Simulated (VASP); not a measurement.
# ZnPt (P4/mmm) in VASP: further runs, part 2 of 2

VASP 6.6.1.

### 4 Single point, r2SCAN

This run uses another cell than the first one, of 14.54 Å³/atom.

POSCAR

```
ZnPt
1.0
    2.8735150201      0.0000000000      0.0000000000
    0.0000000000      2.8735150201      0.0000000000
    0.0000000000      0.0000000000      3.5216612152
Zn Pt
1 1
Direct
    0.5000000000      0.5000000000      0.5000000000
    0.0000000000      0.0000000000      0.0000000000
```

INCAR.step1

```
SYSTEM = ZnPt
  ALGO = Normal
  EDIFF = 1E-4
  ENCUT = 520
  GGA = PE
  ISMEAR = 1
  LASPH = .TRUE.
  LCHARG = .FALSE.
  LREAL = .FALSE.
  LWAVE = .TRUE.
  NBANDS = 18
  NELM = 60
  PREC = Accurate
  SIGMA = 0.05
```

INCAR.step2

```
SYSTEM = ZnPt
  ALGO = Normal
  EDIFF = 1E-6
  ENCUT = 520
  ISIF = 2
  ISMEAR = 1
  ISTART = 1
  LASPH = .TRUE.
  LCHARG = .TRUE.
  LELF = .TRUE.
  LMIXTAU = .TRUE.
  LREAL = .FALSE.
  LVHAR = .TRUE.
  LWAVE = .FALSE.
  METAGGA = R2SCAN
  NBANDS = 18
  NELM = 60
  PREC = Accurate
  SIGMA = 0.05
```

KPOINTS

```
k-points
0
G
  10 10 8
  0 0 0
```

Potentials or basis: VASP PAW PBE potentials, release 64 (Zn, Pt).

Started as:

```sh
$ cat potpaw_PBE.64/Zn/POTCAR potpaw_PBE.64/Pt/POTCAR > POTCAR
$ cp INCAR.step1 INCAR
$ mpirun -np 1 vasp_std > vasp.out
$ cp INCAR.step2 INCAR
$ mpirun -np 1 vasp_std > vasp.out
```

OUTCAR:

```text
SYSTEM = ZnPt
   EDIFF = 1E-6
   ENCUT = 520
   ISIF = 2
   ISMEAR = 1
   ISTART = 1
   LASPH = .TRUE.
   LREAL = .FALSE.
   METAGGA = R2SCAN
   NELM = 60
   PREC = Accurate

 ion  position               nearest neighbor table
   1  0.500  0.500  0.500-   2 2.69   2 2.69   2 2.69   2 2.69   2 2.69   2 2.69   2 2.69   2 2.69

   2  0.000  0.000  0.000-   1 2.69   1 2.69   1 2.69   1 2.69   1 2.69   1 2.69   1 2.69   1 2.69

  LATTYP: Found a simple tetragonal cell.
 ALAT       =     2.8735150201
 C/A-ratio  =     1.2255586592

  Lattice vectors:

 A1 = (   2.8735150201,   0.0000000000,   0.0000000000)
 A2 = (   0.0000000000,   2.8735150201,   0.0000000000)
 A3 = (   0.0000000000,   0.0000000000,   3.5216612152)

Analysis of symmetry for initial positions (statically):
=====================================================================
 Subroutine PRICEL returns:
 Original cell was already a primitive cell.

 Routine SETGRP: Setting up the symmetry group for a
 simple tetragonal supercell.

 Subroutine GETGRP returns: Found 16 space group operations
 (whereof 16 operations were pure point group operations)
 out of a pool of 16 trial point group operations.

The static configuration has the point symmetry D_4h.

Analysis of symmetry for dynamics (positions and initial velocities):
=====================================================================
 Subroutine PRICEL returns:
 Original cell was already a primitive cell.

 Routine SETGRP: Setting up the symmetry group for a
 simple tetragonal supercell.

 Subroutine GETGRP returns: Found 16 space group operations
 (whereof 16 operations were pure point group operations)
 out of a pool of 16 trial point group operations.

The dynamic configuration has the point symmetry D_4h.

 Subroutine INISYM returns: Found 16 space group operations
[... 112 lines left out ...]
   ISMEAR =     1;   SIGMA  =   0.05  broadening in eV -4-tet -1-fermi 0-gaus
   EFERMI_NEDOS =   21; number of points for ismear=-14 and -15
   IALGO  =     38    algorithm
   IMIX   =      4    mixing-type and parameters
     AMIX     =   0.40;   BMIX     =  1.00
     AMIX_MAG =   1.60;   BMIX_MAG =  1.00
  volume/ion in A,a.u.               =      14.54        98.12
  Fermi-wavevector in a.u.,A,eV,Ry     =   1.491732  2.818965 30.276571  2.225265
  Thomas-Fermi vector in A             =   2.604350
   LORBIT       =      0    0 simple, 1 ext, 2 COOP (PROOUT), +10 PAW based schemes
   METAGGA = R2SCAN    functional components
   LHFCALC =     F    Hartree Fock is set to
   AEXX    =    0.0000 exact exchange contribution
   IVDW    =     0    specifies the selected vdW correction
   LEPSILON=     F    determine dielectric tensor
   LRPA    =     F    only Hartree local field effects (RPA)
 non-spin polarized calculation
 Methfessel and Paxton  Order N= 1 SIGMA  =   0.05
  energy-cutoff  :      520.00
  volume of cell :       29.08
 maximum number of plane-waves:       800
 NGX is ok and might be reduce to    24
   NGX = 11   NGY = 11   NGZ = 13

 number of electron      22.0000001 magnetization

 Free energy of the ion-electron system (eV)
  ---------------------------------------------------
  ext. energy  EPLUGINS =         0.00000000
  ---------------------------------------------------
  free energy    TOTEN  =       -61.64475031 eV

  energy without entropy =      -61.64497179  energy(sigma->0) =      -61.64482413

 E-fermi :   7.1380     XC(G=0): -13.8809

 val. band max:        7.1213049368   @ k =   0.5000   0.0000   0.3750
 cond. band min:       7.1845324024   @ k =   0.4000   0.3000   0.3750
 fundamental gap:      0.0632274657
 Fermi energy:         7.1380094086

 k-point     1 :       0.0000    0.0000    0.0000
  band No.  band energies     occupation
      1      -3.5361      2.00000
      2      -0.8761      2.00000
      3      -0.8494      2.00000
      4      -0.1050      2.00000
      5      -0.1050      2.00000
      6       0.1104      2.00000
[... 481 lines left out ...]
      5      -0.0641      2.00000
      6       0.0566      2.00000
[... 10 lines left out ...]
     17      24.3263      0.00000
     18      26.1079      0.00000

 [... further k-points ...]

------------------------ aborting loop because EDIFF is reached ----------------------------------------

  FORCE on cell =-STRESS in cart. coord.  units (eV):
  Direction    XX          YY          ZZ          XY          YZ          ZX
  --------------------------------------------------------------------------------------
  -------------------------------------------------------------------------------------
  Total       -0.8125591     -0.8125591     -0.6640802      0.0000000      0.0000000      0.0000000
  in kB      -44.7704042    -44.7704042    -36.5895123      0.0000000      0.0000000      0.0000000
  external PRESSURE =     -42.0434402 kB  Pullay stress =       0.0000000 kB

 VOLUME and BASIS-vectors are now :
 -----------------------------------------------------------------------------
  energy-cutoff  :      520.00
  volume of cell :       29.08
      direct lattice vectors                 reciprocal lattice vectors
     2.873515020  0.000000000  0.000000000     0.348005837  0.000000000  0.000000000
     0.000000000  2.873515020  0.000000000     0.000000000  0.348005837  0.000000000
     0.000000000  0.000000000  3.521661215     0.000000000  0.000000000  0.283956900

 POSITION                                       TOTAL-FORCE (eV/Angst)
 -----------------------------------------------------------------------------------
      1.43676      1.43676      1.76083         0.000000      0.000000      0.000000
      0.00000      0.00000      0.00000         0.000000      0.000000      0.000000
 -----------------------------------------------------------------------------------
    total drift:                                0.000000      0.000000     -0.000000

  FREE ENERGIE OF THE ION-ELECTRON SYSTEM (eV)
  ---------------------------------------------------
  free  energy   TOTEN  =       -61.6447503053 eV

  energy  without entropy=      -61.6449717880  energy(sigma->0) =      -61.64482413
```

OUTCAR.step1:

```text
SYSTEM = ZnPt
   EDIFF = 1E-4
   ENCUT = 520
   GGA = PE
   ISMEAR = 1
   LASPH = .TRUE.
   LREAL = .FALSE.
[... 727 lines left out ...]
      1.43676      1.43676      1.76083         0.000000      0.000000      0.000000
      0.00000      0.00000      0.00000         0.000000      0.000000      0.000000
 -----------------------------------------------------------------------------------
    total drift:                                0.000000      0.000000     -0.000000

  FREE ENERGIE OF THE ION-ELECTRON SYSTEM (eV)
  ---------------------------------------------------
  free  energy   TOTEN  =        -8.3133599384 eV

  energy  without entropy=       -8.3135377333  energy(sigma->0) =       -8.31341920
```

Run time: 1.9 min. Hardware: 1 thread of Intel Xeon 8481C, shared host; peak memory 0.19 GiB.

What came out:

```yaml
Free_energy: -61.6448 eV
Pressure: -4.2 GPa
Band_gap_on_the_k_mesh: zero (bands 11 and 12 overlap by 5.06 eV)
```

Stress tensor (GPa, compression positive):
```
-4.48  0.00  0.00
 0.00 -4.48  0.00
 0.00  0.00 -3.66
```

Levels at points of the mesh, in eV from the Fermi level:
```
           k point  band 9  band 10  band 11  band 12  band 13  band 14
(0.00, 0.00, 0.00)   -1.67    -1.67    -1.12     2.57     8.81     8.81
(0.50, 0.00, 0.00)   -4.22    -2.83    -1.75     1.16     9.52     9.93
(0.50, 0.50, 0.00)   -2.78    -0.37    -0.37     0.14     5.19     5.88
(0.00, 0.00, 0.50)   -2.55    -2.55    -2.06    -1.18    12.71    14.34
(0.50, 0.00, 0.50)   -1.87    -1.75    -1.36    -1.28     3.11     4.40
(0.50, 0.50, 0.50)   -1.43     0.15     3.12     5.20     5.20     5.66
```

Caveat: the cell stands under tension; the PAW data sets were made with another functional, which shifts forces and pressure a little; spin-orbit coupling is left out, which moves the levels of the heavy elements.

### 5 Single point, r2SCAN

This run uses another cell than the first one, of 14.97 Å³/atom.

POSCAR

```
ZnPt
1.0
    2.9016885325      0.0000000000      0.0000000000
    0.0000000000      2.9016885325      0.0000000000
    0.0000000000      0.0000000000      3.5561895074
Zn Pt
1 1
Direct
    0.5000000000      0.5000000000      0.5000000000
    0.0000000000      0.0000000000      0.0000000000
```

INCAR.step1

```
SYSTEM = ZnPt
  PREC = Accurate
  ENCUT = 520
  ISMEAR = 1
  SIGMA = 0.05
  LREAL = .FALSE.
  LASPH = .TRUE.
  NELM = 60
  NBANDS = 18
  GGA = PE
  ALGO = Normal
  EDIFF = 1E-4
  LWAVE = .TRUE.
  LCHARG = .FALSE.
```

INCAR.step2

```
SYSTEM = ZnPt
  PREC = Accurate
  ENCUT = 520
  EDIFF = 1E-6
  ISMEAR = 1
  SIGMA = 0.05
  LREAL = .FALSE.
  LASPH = .TRUE.
  NELM = 60
  ALGO = Normal
  ISIF = 2
  LWAVE = .FALSE.
  LCHARG = .FALSE.
  METAGGA = R2SCAN
  LMIXTAU = .TRUE.
  NBANDS = 18
  ISTART = 1
```

KPOINTS

```
Automatic mesh
0
G
  10 10 8
  0 0 0
```

Potentials or basis: VASP PAW PBE potentials, release 64 (Zn, Pt).

Started as:

```sh
$ cat potpaw_PBE.64/Zn/POTCAR potpaw_PBE.64/Pt/POTCAR > POTCAR
$ cp INCAR.step1 INCAR
$ mpirun -np 1 vasp_std > vasp.out
$ cp INCAR.step2 INCAR
$ mpirun -np 1 vasp_std > vasp.out
```

OUTCAR:

```text
SYSTEM = ZnPt
   PREC = Accurate
   ENCUT = 520
   EDIFF = 1E-6
   ISMEAR = 1
   LREAL = .FALSE.
   LASPH = .TRUE.
   NELM = 60
   ISIF = 2
   METAGGA = R2SCAN
   ISTART = 1

 ion  position               nearest neighbor table
   1  0.500  0.500  0.500-   2 2.72   2 2.72   2 2.72   2 2.72   2 2.72   2 2.72   2 2.72   2 2.72

   2  0.000  0.000  0.000-   1 2.72   1 2.72   1 2.72   1 2.72   1 2.72   1 2.72   1 2.72   1 2.72

  LATTYP: Found a simple tetragonal cell.
 ALAT       =     2.9016885325
 C/A-ratio  =     1.2255586592

  Lattice vectors:

 A1 = (   2.9016885325,   0.0000000000,   0.0000000000)
 A2 = (   0.0000000000,   2.9016885325,   0.0000000000)
 A3 = (   0.0000000000,   0.0000000000,   3.5561895074)

Analysis of symmetry for initial positions (statically):
=====================================================================
 Subroutine PRICEL returns:
 Original cell was already a primitive cell.

 Routine SETGRP: Setting up the symmetry group for a
 simple tetragonal supercell.

 Subroutine GETGRP returns: Found 16 space group operations
 (whereof 16 operations were pure point group operations)
 out of a pool of 16 trial point group operations.

The static configuration has the point symmetry D_4h.

Analysis of symmetry for dynamics (positions and initial velocities):
=====================================================================
 Subroutine PRICEL returns:
 Original cell was already a primitive cell.

 Routine SETGRP: Setting up the symmetry group for a
 simple tetragonal supercell.

 Subroutine GETGRP returns: Found 16 space group operations
 (whereof 16 operations were pure point group operations)
 out of a pool of 16 trial point group operations.

The dynamic configuration has the point symmetry D_4h.

 Subroutine INISYM returns: Found 16 space group operations
 (whereof 16 operations are pure point group operations),
 and found     1 'primitive' translations

----------------------------------------------------------------------------------------
[... 113 lines left out ...]
     AMIX_MAG =   1.60;   BMIX_MAG =  1.00
  volume/ion in A,a.u.               =      14.97       101.03
  Fermi-wavevector in a.u.,A,eV,Ry     =   1.477249  2.791595 29.691493  2.182263
  Thomas-Fermi vector in A             =   2.591676
   LORBIT       =      0    0 simple, 1 ext, 2 COOP (PROOUT), +10 PAW based schemes
   METAGGA = R2SCAN    functional components
   LHFCALC =     F    Hartree Fock is set to
   AEXX    =    0.0000 exact exchange contribution
   IVDW    =     0    specifies the selected vdW correction
   LEPSILON=     F    determine dielectric tensor
   LRPA    =     F    only Hartree local field effects (RPA)
 non-spin polarized calculation
 Methfessel and Paxton  Order N= 1 SIGMA  =   0.05
  energy-cutoff  :      520.00
  volume of cell :       29.94
 maximum number of plane-waves:       829
 NGX is ok and might be reduce to    24
   NGX = 11   NGY = 11   NGZ = 13

 number of electron      21.9999983 magnetization

 Free energy of the ion-electron system (eV)
  ---------------------------------------------------
  ext. energy  EPLUGINS =         0.00000000
  ---------------------------------------------------
  free energy    TOTEN  =       -61.60827093 eV

  energy without entropy =      -61.60844365  energy(sigma->0) =      -61.60832850

 E-fermi :   6.7582     XC(G=0): -13.6840

 val. band max:        6.7529796423   @ k =   0.5000   0.0000   0.3750
 cond. band min:       6.7960684753   @ k =   0.4000   0.3000   0.3750
 fundamental gap:      0.0430888331
 Fermi energy:         6.7581603569

 k-point     1 :       0.0000    0.0000    0.0000
  band No.  band energies     occupation
      1      -3.6296      2.00000
      2      -1.1012      2.00000
      3      -1.0921      2.00000
      4      -0.4037      2.00000
      5      -0.4037      2.00000
      6      -0.2085      2.00000
[... 481 lines left out ...]
      5      -0.3667      2.00000
      6      -0.2596      2.00000
[... 10 lines left out ...]
     17      23.6064      0.00000
     18      25.5767      0.00000

 [... further k-points ...]

------------------------ aborting loop because EDIFF is reached ----------------------------------------

  FORCE on cell =-STRESS in cart. coord.  units (eV):
  Direction    XX          YY          ZZ          XY          YZ          ZX
  --------------------------------------------------------------------------------------
  -------------------------------------------------------------------------------------
  Total       -1.7550044     -1.7550044     -1.5590359      0.0000000      0.0000000      0.0000000
  in kB      -93.9079370    -93.9079370    -83.4219258      0.0000000      0.0000000      0.0000000
  external PRESSURE =     -90.4125999 kB  Pullay stress =       0.0000000 kB

 VOLUME and BASIS-vectors are now :
 -----------------------------------------------------------------------------
  energy-cutoff  :      520.00
  volume of cell :       29.94
      direct lattice vectors                 reciprocal lattice vectors
     2.901688533  0.000000000  0.000000000     0.344626926  0.000000000  0.000000000
     0.000000000  2.901688533  0.000000000     0.000000000  0.344626926  0.000000000
     0.000000000  0.000000000  3.556189507     0.000000000  0.000000000  0.281199862

 POSITION                                       TOTAL-FORCE (eV/Angst)
 -----------------------------------------------------------------------------------
      1.45084      1.45084      1.77809         0.000000      0.000000      0.000000
      0.00000      0.00000      0.00000         0.000000      0.000000      0.000000
 -----------------------------------------------------------------------------------
    total drift:                                0.000000      0.000000     -0.000000

  FREE ENERGIE OF THE ION-ELECTRON SYSTEM (eV)
  ---------------------------------------------------
  free  energy   TOTEN  =       -61.6082709313 eV

  energy  without entropy=      -61.6084436477  energy(sigma->0) =      -61.60832850
```

OUTCAR.step1:

```text
SYSTEM = ZnPt
   PREC = Accurate
   ENCUT = 520
   ISMEAR = 1
   LREAL = .FALSE.
   LASPH = .TRUE.
[... 728 lines left out ...]
      1.45084      1.45084      1.77809         0.000000      0.000000      0.000000
      0.00000      0.00000      0.00000         0.000000      0.000000      0.000000
 -----------------------------------------------------------------------------------
    total drift:                                0.000000      0.000000     -0.000000

  FREE ENERGIE OF THE ION-ELECTRON SYSTEM (eV)
  ---------------------------------------------------
  free  energy   TOTEN  =        -8.3054182049 eV

  energy  without entropy=       -8.3055891685  energy(sigma->0) =       -8.30547519
```

It took 2 min on 1 thread of Intel Xeon 8481C, shared host; peak memory 0.2 GiB.

Results:

* Free energy: -61.6083 eV
* Pressure: -9.0 GPa
* Band gap on the k mesh: zero (bands 11 and 12 overlap by 4.91 eV)

Caveat: the cell stands under tension; the PAW data sets were made with another functional, which shifts forces and pressure a little; spin-orbit coupling is left out, which moves the levels of the heavy elements.

### 6 Single point, r2SCAN

This run uses another cell than the first one, of 15.40 Å³/atom.

POSCAR

```
ZnPt
1.0
    2.9293253247      0.0000000000      0.0000000000
    0.0000000000      2.9293253247      0.0000000000
    0.0000000000      0.0000000000      3.5900600174
Zn Pt
1 1
Direct
    0.5000000000      0.5000000000      0.5000000000
    0.0000000000      0.0000000000      0.0000000000
```

INCAR.step1

```
ALGO = Normal
EDIFF = 1E-4
ENCUT = 520
GGA = PE
ISMEAR = 1
LASPH = True
LCHARG = False
LREAL = False
LWAVE = True
NBANDS = 18
NELM = 80
PREC = Accurate
SIGMA = 0.05
```

INCAR.step2

```
ALGO = Normal
EDIFF = 1E-6
ENCUT = 520
ISIF = 2
ISMEAR = 1
ISTART = 1
LASPH = True
LCHARG = False
LMIXTAU = True
LREAL = False
LWAVE = False
METAGGA = R2SCAN
NBANDS = 18
NELM = 80
PREC = Accurate
SIGMA = 0.05
```

KPOINTS

```
k-points
0
Gamma
  10 10 8
```

Potentials or basis: VASP PAW PBE potentials, release 64 (Zn, Pt).

Started as:

```sh
$ cat potpaw_PBE.64/Zn/POTCAR potpaw_PBE.64/Pt/POTCAR > POTCAR
$ cp INCAR.step1 INCAR
$ mpirun -np 1 vasp_std > vasp.out
$ cp INCAR.step2 INCAR
$ mpirun -np 1 vasp_std > vasp.out
```

It took 2 min on 1 thread of Intel Xeon 8481C, shared host; peak memory 0.2 GiB.

Results (log left out):

| Item | Value |
| --- | --- |
| Free energy | -61.5481 eV |
| Pressure | -13.0 GPa |
| Band gap on the k mesh | zero (bands 11 and 12 overlap by 4.75 eV) |

Stress tensor (GPa, compression positive):
```
-13.39   0.00   0.00
  0.00 -13.39   0.00
  0.00   0.00 -12.27
```

Levels at points of the mesh, in eV from the Fermi level:
| k point | band 9 | band 10 | band 11 | band 12 | band 13 | band 14 |
| --- | --- | --- | --- | --- | --- | --- |
| (0.00, 0.00, 0.00) | -1.60 | -1.60 | -1.08 | 2.60 | 8.60 | 8.60 |
| (0.50, 0.00, 0.00) | -4.06 | -2.62 | -1.65 | 1.03 | 9.32 | 9.62 |
| (0.50, 0.50, 0.00) | -2.65 | -0.20 | -0.20 | 0.07 | 4.81 | 5.39 |
| (0.00, 0.00, 0.50) | -2.37 | -2.37 | -1.93 | -1.14 | 12.54 | 13.74 |
| (0.50, 0.00, 0.50) | -1.67 | -1.61 | -1.31 | -1.06 | 2.82 | 4.02 |
| (0.50, 0.50, 0.50) | -1.36 | 0.08 | 2.91 | 5.06 | 5.06 | 5.56 |

Caveat: the cell stands under tension; the PAW data sets were made with another functional, which shifts forces and pressure a little; spin-orbit coupling is left out, which moves the levels of the heavy elements.

### 7 Overview

```csv
cell,gap on the mesh (eV),pressure (GPa)
"a = 2.815, b = 2.815, c = 3.450 Å, 2 atoms",none,8.6
"a = 2.845, b = 2.845, c = 3.486 Å, 2 atoms",none,1.6
"a = 2.874, b = 2.874, c = 3.522 Å, 2 atoms",none,-4.2
"a = 2.902, b = 2.902, c = 3.556 Å, 2 atoms",none,-9.0
"a = 2.929, b = 2.929, c = 3.590 Å, 2 atoms",none,-13.0
```

Alike in all rows: task single point; level r2SCAN; potentials or basis VASP PAW PBE potentials, release 64 (Zn, Pt); no spin polarisation; k mesh 10 × 10 × 8; cutoff (eV) 520; smearing methfessel-paxton 0.05 eV.

Caveats: the PAW data sets were made with another functional, which shifts forces and pressure a little; spin-orbit coupling is left out, which moves the levels of the heavy elements; the cell stands under tension (at least some runs); the cell stands under pressure (at least some runs).

Absolute energies hang on the potentials; compare differences alone.

The gap in the log of VASP goes by the Fermi energy; the results here count the filled bands.